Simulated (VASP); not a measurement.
## CaF2 (Fm-3m): a series in a change of volume

How do the elastic response and the band edges of CaF2 follow a change of volume?

Calculated with VASP 6.6.1; LDA; plane waves and PAW (Ca_sv, F), in the first sound run; inputs show where later runs differ.

This is a report of a sequence of runs, with most program output left out.

## Step 1: Set-up

The structure is cubic, space group Fm-3m (No. 225). Conventional cell: a = 5.463 Å, b = 5.463 Å, c = 5.463 Å, α = 90.00°, β = 90.00°, γ = 90.00°. Nearest to Ca lie 8 F at 2.37 Å. Nearest to F lie 4 Ca at 2.37 Å. Farther neighbours and most contacts between anions are not listed.

## Step 2: Relax the crystal, LDA

The series starts from the cell that this level prefers, so that zero strain is near zero stress.

This step took 2 runs in a row; the last is shown.

Level: LDA; plane waves and PAW (Ca_sv, F).

INCAR

```
SYSTEM = CaF2
PREC = Accurate
ENCUT = 600
EDIFF = 1E-07
NELM = 120
ISMEAR = 0
SIGMA = 0.02
LREAL = .FALSE.
ALGO = Normal
GGA = CA
NBANDS = 18
LASPH = .TRUE.
LORBIT = 11
LWAVE = .FALSE.
LCHARG = .FALSE.
KPAR = 16
IBRION = 2
NSW = 40
ISIF = 3
EDIFFG = -0.005
POTIM = 0.4
```

POSCAR

```
CaF2
1.0
    0.0000000000      2.6664375627      2.6664375627
    2.6664375627      0.0000000000      2.6664375627
    2.6664375627      2.6664375627      0.0000000000
Ca F
1 2
Direct
    0.0000000000      0.0000000000      0.0000000000
    0.2500000000      0.2500000000      0.2500000000
    0.7500000000      0.7500000000      0.7500000000
```

KPOINTS

```
Automatic mesh
0
Gamma
10 10 10
0 0 0
```

The projector-augmented-wave data sets are Ca_sv and F (LDA family, release 64).

Run with:

```bash
> mpirun -np 16 vasp_std
```

Elapsed: 7 s, on 16 MPI ranks of Intel Xeon 6975P-C (Granite Rapids), shared host; peak memory 3.1 GiB.

Numbers from this step:

| Property | Result |
| --- | --- |
| energy(sigma→0) of the program | -19.0118 eV |
| stress, compression positive | xx, yy, zz 0.02, 0.02, 0.02 GPa |
| volume | 37.939 Å³ |
| ionic steps | 2 |

## Step 3: Relax at fixed volume, LDA

One member in full: the volume is scaled by 0.94, and shape and atoms relax at that volume.

Level: LDA; plane waves and PAW (Ca_sv, F).

Changes to INCAR since step 2:

```diff
@@ -15,7 +15,7 @@
 LCHARG = .FALSE.
-KPAR = 16
+KPAR = 4
 IBRION = 2
 NSW = 40
-ISIF = 3
-EDIFFG = -0.005
+ISIF = 4
+EDIFFG = -0.004
 POTIM = 0.4
```

POSCAR

```
CaF2
1.0
    0.0000000000      2.6125248809      2.6125248809
    2.6125248809      0.0000000000      2.6125248809
    2.6125248809      2.6125248809      0.0000000000
Ca F
1 2
Direct
    0.0000000000      0.0000000000      0.0000000000
    0.2500000000      0.2500000000      0.2500000000
    0.7500000000      0.7500000000      0.7500000000
```

KPOINTS is that of step 2.

Run with:

```bash
> mpirun -np 4 vasp_std
```

Elapsed: 7.8 s, on 4 MPI ranks; peak memory 0.66 GiB.

Read from the output:

```
energy(sigma→0) of the program : -18.9553 eV
stress, compression positive   : xx, yy, zz 7.35, 7.35, 7.35 GPa
ionic steps                    : 1
```

## Step 4: Dielectric response, LDA

Linear response gives the dielectric tensors, Born charges and zone-centre modes.

Level: LDA; plane waves and PAW (Ca_sv, F).

INCAR

```
SYSTEM = CaF2
PREC = Accurate
ENCUT = 600
EDIFF = 1E-08
NELM = 120
ISMEAR = 0
SIGMA = 0.02
LREAL = .FALSE.
ALGO = Normal
GGA = CA
NBANDS = 18
LASPH = .TRUE.
LWAVE = .FALSE.
LCHARG = .FALSE.
KPAR = 4
LEPSILON = .TRUE.
IBRION = 8
NSW = 1
```

POSCAR is that of step 3.

KPOINTS

```
Automatic mesh
0
Gamma
7 7 7
0 0 0
```

Run with:

```bash
> mpirun -np 4 vasp_std
```

Elapsed: 1.9 min, on 4 MPI ranks; peak memory 1.3 GiB.

Numbers from this step:

- ε∞, diagonal: 2.40, 2.40, 2.40

## Step 5: Gap at another level, r2SCAN

The gap is read on the mesh at a level that opens it further.

Level: r2SCAN; plane waves and PAW (Ca_sv, F).

INCAR

```
SYSTEM = CaF2
PREC = Accurate
ENCUT = 600
EDIFF = 1E-06
NELM = 100
ISMEAR = 0
SIGMA = 0.02
LREAL = .FALSE.
ALGO = Normal
METAGGA = R2SCAN
LASPH = .TRUE.
NBANDS = 16
LWAVE = .FALSE.
LCHARG = .FALSE.
KPAR = 4
```

POSCAR is that of step 4.

KPOINTS

```
Automatic mesh
0
Gamma
8 8 8
0 0 0
```

Run with:

```bash
> mpirun -np 4 vasp_std
```

Elapsed: 19 s, on 4 MPI ranks; peak memory 0.68 GiB.

Read from the output:

```
energy(sigma→0) of the program : -113.2518 eV
stress, compression positive   : xx, yy, zz 15.12, 15.12, 15.12 GPa
```

The run ends at a pressure of 15.12 GPa.

## Step 6: Gap at another level, TB-mBJ

Level: TB-mBJ; plane waves and PAW (Ca_sv, F).

Changes to INCAR since step 5:

```diff
@@ -4,3 +4,3 @@
 EDIFF = 1E-06
-NELM = 100
+NELM = 150
 ISMEAR = 0
@@ -9,3 +9,3 @@
 ALGO = Normal
-METAGGA = R2SCAN
+METAGGA = MBJ
 LASPH = .TRUE.
```

POSCAR is that of step 5.

KPOINTS is that of step 5.

Run with:

```bash
> mpirun -np 4 vasp_std
```

The job ended after 32 s (4 MPI ranks; peak memory 0.7 GiB).

## Step 7: Gap at another level, HSE06

Level: HSE06; plane waves and PAW (Ca_sv, F).

INCAR

```
SYSTEM = CaF2
PREC = Accurate
ENCUT = 600
EDIFF = 1E-05
NELM = 100
ISMEAR = 0
SIGMA = 0.02
LREAL = .FALSE.
ALGO = Normal
LHFCALC = .TRUE.
AEXX = 0.25
GGA = PE
HFSCREEN = 0.2
LASPH = .TRUE.
NBANDS = 16
PRECFOCK = Fast
LWAVE = .FALSE.
LCHARG = .FALSE.
KPAR = 4
```

POSCAR is that of step 6.

KPOINTS

```
Automatic mesh
0
Gamma
5 5 5
0 0 0
```

Run with:

```bash
> mpirun -np 4 vasp_std
```

Run time: 2 min. Hardware: 4 MPI ranks; peak memory 1 GiB; 5.5 min of CPU time.

Numbers from this step:

- energy(sigma→0) of the program: -20.3370 eV

## Step 8: The table

Hybrid runs start from orbitals of a short LDA run, not shown.

Runs beyond LDA use the data sets made with LDA; this shifts their levels slightly, and their total energies have another zero (at TB-mBJ, which has no energy functional, they mean nothing).

The other members went through these steps as far as the tables show, with the same cutoff and, step by step, the same mesh; 38 runs are not shown. The session took 2.2 core hours (wall time by ranks) on a shared machine.

The dielectric columns come from linear-response runs at LDA on a mesh of 7×7×7, run where the gap exceeds a picked 1.2 eV.

```
volume over the relaxed volume  volume (Å³/atom)  pressure (GPa)  energy above the unstrained row (meV/atom)  gap on the mesh, LDA (eV)  ε∞ (mean)  static ε (mean)  largest Born charge, mean of the diagonal (e)  lowest optical mode (cm⁻¹)  highest mode without LO–TO splitting (cm⁻¹)
                         0.940            11.887           7.352                                      18.844                      7.718      2.404            6.153                                          2.395                     329.215                                      377.601
                         0.960            12.140           4.638                                       8.623                      7.584      2.388            6.411                                          2.389                     313.646                                      365.024
                         0.980            12.393           2.213                                       2.494                      7.455      2.374            6.710                                          2.383                     298.222                                      352.301
                             1            12.646           0.004                                       0.000                      7.330      2.360            7.037                                          2.377                     283.260                                      339.187
                         1.020            12.899          -1.937                                       0.802                      7.210      2.346            7.422                                          2.372                     268.559                                      327.234
                         1.040            13.152          -3.672                                       4.558                      7.093      2.333            7.832                                          2.368                     255.236                                      318.061
                         1.060            13.405          -5.224                                      10.865                      6.980      2.321            8.337                                          2.363                     241.043                                      306.499
```

A cubic of the pressure in ln(V/V₀) through all rows has the slope −B at V₀: B = 103 GPa, and its curvature gives B′ = 4.6.

Gaps at r2SCAN, read on its mesh alone:

```
volume over the relaxed volume  gap (eV)
                         0.940     8.764
                         0.960     8.629
                         0.980     8.497
                             1     8.370
                         1.020     8.249
                         1.040     8.132
                         1.060     8.017
```

Gaps at TB-mBJ, read on its mesh alone:

```
volume over the relaxed volume  gap (eV)
                         0.940    10.803
                         0.960    10.725
                         0.980    10.643
                             1    10.560
                         1.020    10.480
                         1.040    10.395
                         1.060    10.315
```

Gaps at HSE06, read on its mesh alone, with one row partly withheld:

```
volume over the relaxed volume  gap (eV)
                         0.940    10.311
                         0.960    10.165
                         0.980    10.023
                             1     9.886
                         1.020     9.753
                         1.040         ?
                         1.060     9.501
```

## Step 9: A fit to the known rows

The quantity to fit is the gap at HSE06: 10.311, 10.165, 10.023, 9.886, 9.753, 9.501 eV in the rows shown.

Fitting a parabola to the 6 known rows (u: logarithm of the volume ratio) gives E = 2.230 u² − 6.741 u + 9.886 in eV; the residuals are 1.7e-4 eV r.m.s.

At u = 0.03922 this predicts 9.6248 eV.

## Step 10: Prediction against calculation

The calculation gives 9.6249 eV, so the prediction is 0.0001 eV too low.

## Step 11: What came out

```
bulk modulus                       : 103 GPa
gap of the unstrained cell, r2SCAN : 8.37 eV
gap of the unstrained cell, TB-mBJ : 10.56 eV
gap of the unstrained cell, HSE06  : 9.89 eV
dE/d ln V of the gap, HSE06        : -6.74 eV
error of the predicted row         : -0.1 meV
```

In words: The slope of the energy gives 0.49 GPa at the relaxed volume where the pressure column has 0.00 GPa, a mark of the finite basis. The electronic dielectric constant goes from 2.40 at 0.94 to 2.32 at 1.06 of the relaxed volume; d ln / d ln V = -0.29. The static dielectric constant goes from 6.15 at 0.94 to 8.34 at 1.06 of the relaxed volume; d ln / d ln V = 2.52. The highest mode without LO–TO splitting (cm⁻¹) goes from 378 at 0.94 to 306 at 1.06 of the relaxed volume; d ln / d ln V = -1.74; the highest mode need not be the same one at all volumes. r2SCAN opens gaps somewhat over GGA but leaves them below measured values as a rule. TB-mBJ is a potential fitted for gaps; it has no energy functional, so its total energies and forces mean nothing, and its bands tend to come out too narrow. HSE06 ran on a coarser mesh than the semilocal levels. Temperature, zero-point motion and excitons are left out.

[Lines on the potential files, build, host, timing and source positions are cut from VASP's logs without a mark.]

[Logs are printed without paths, hosts, clocks, repeated set-up lines and the standing remarks that a program may print on its own settings, such as how far it seeks lower states.]

[Hosts, paths, dates, database ids (printed as entryN), source tags and the programs' standing remarks are cut or masked in the printed files.]

[In band tables of VASP the shares of atoms and orbitals are scaled to a sum of 1 inside the atoms' spheres.]
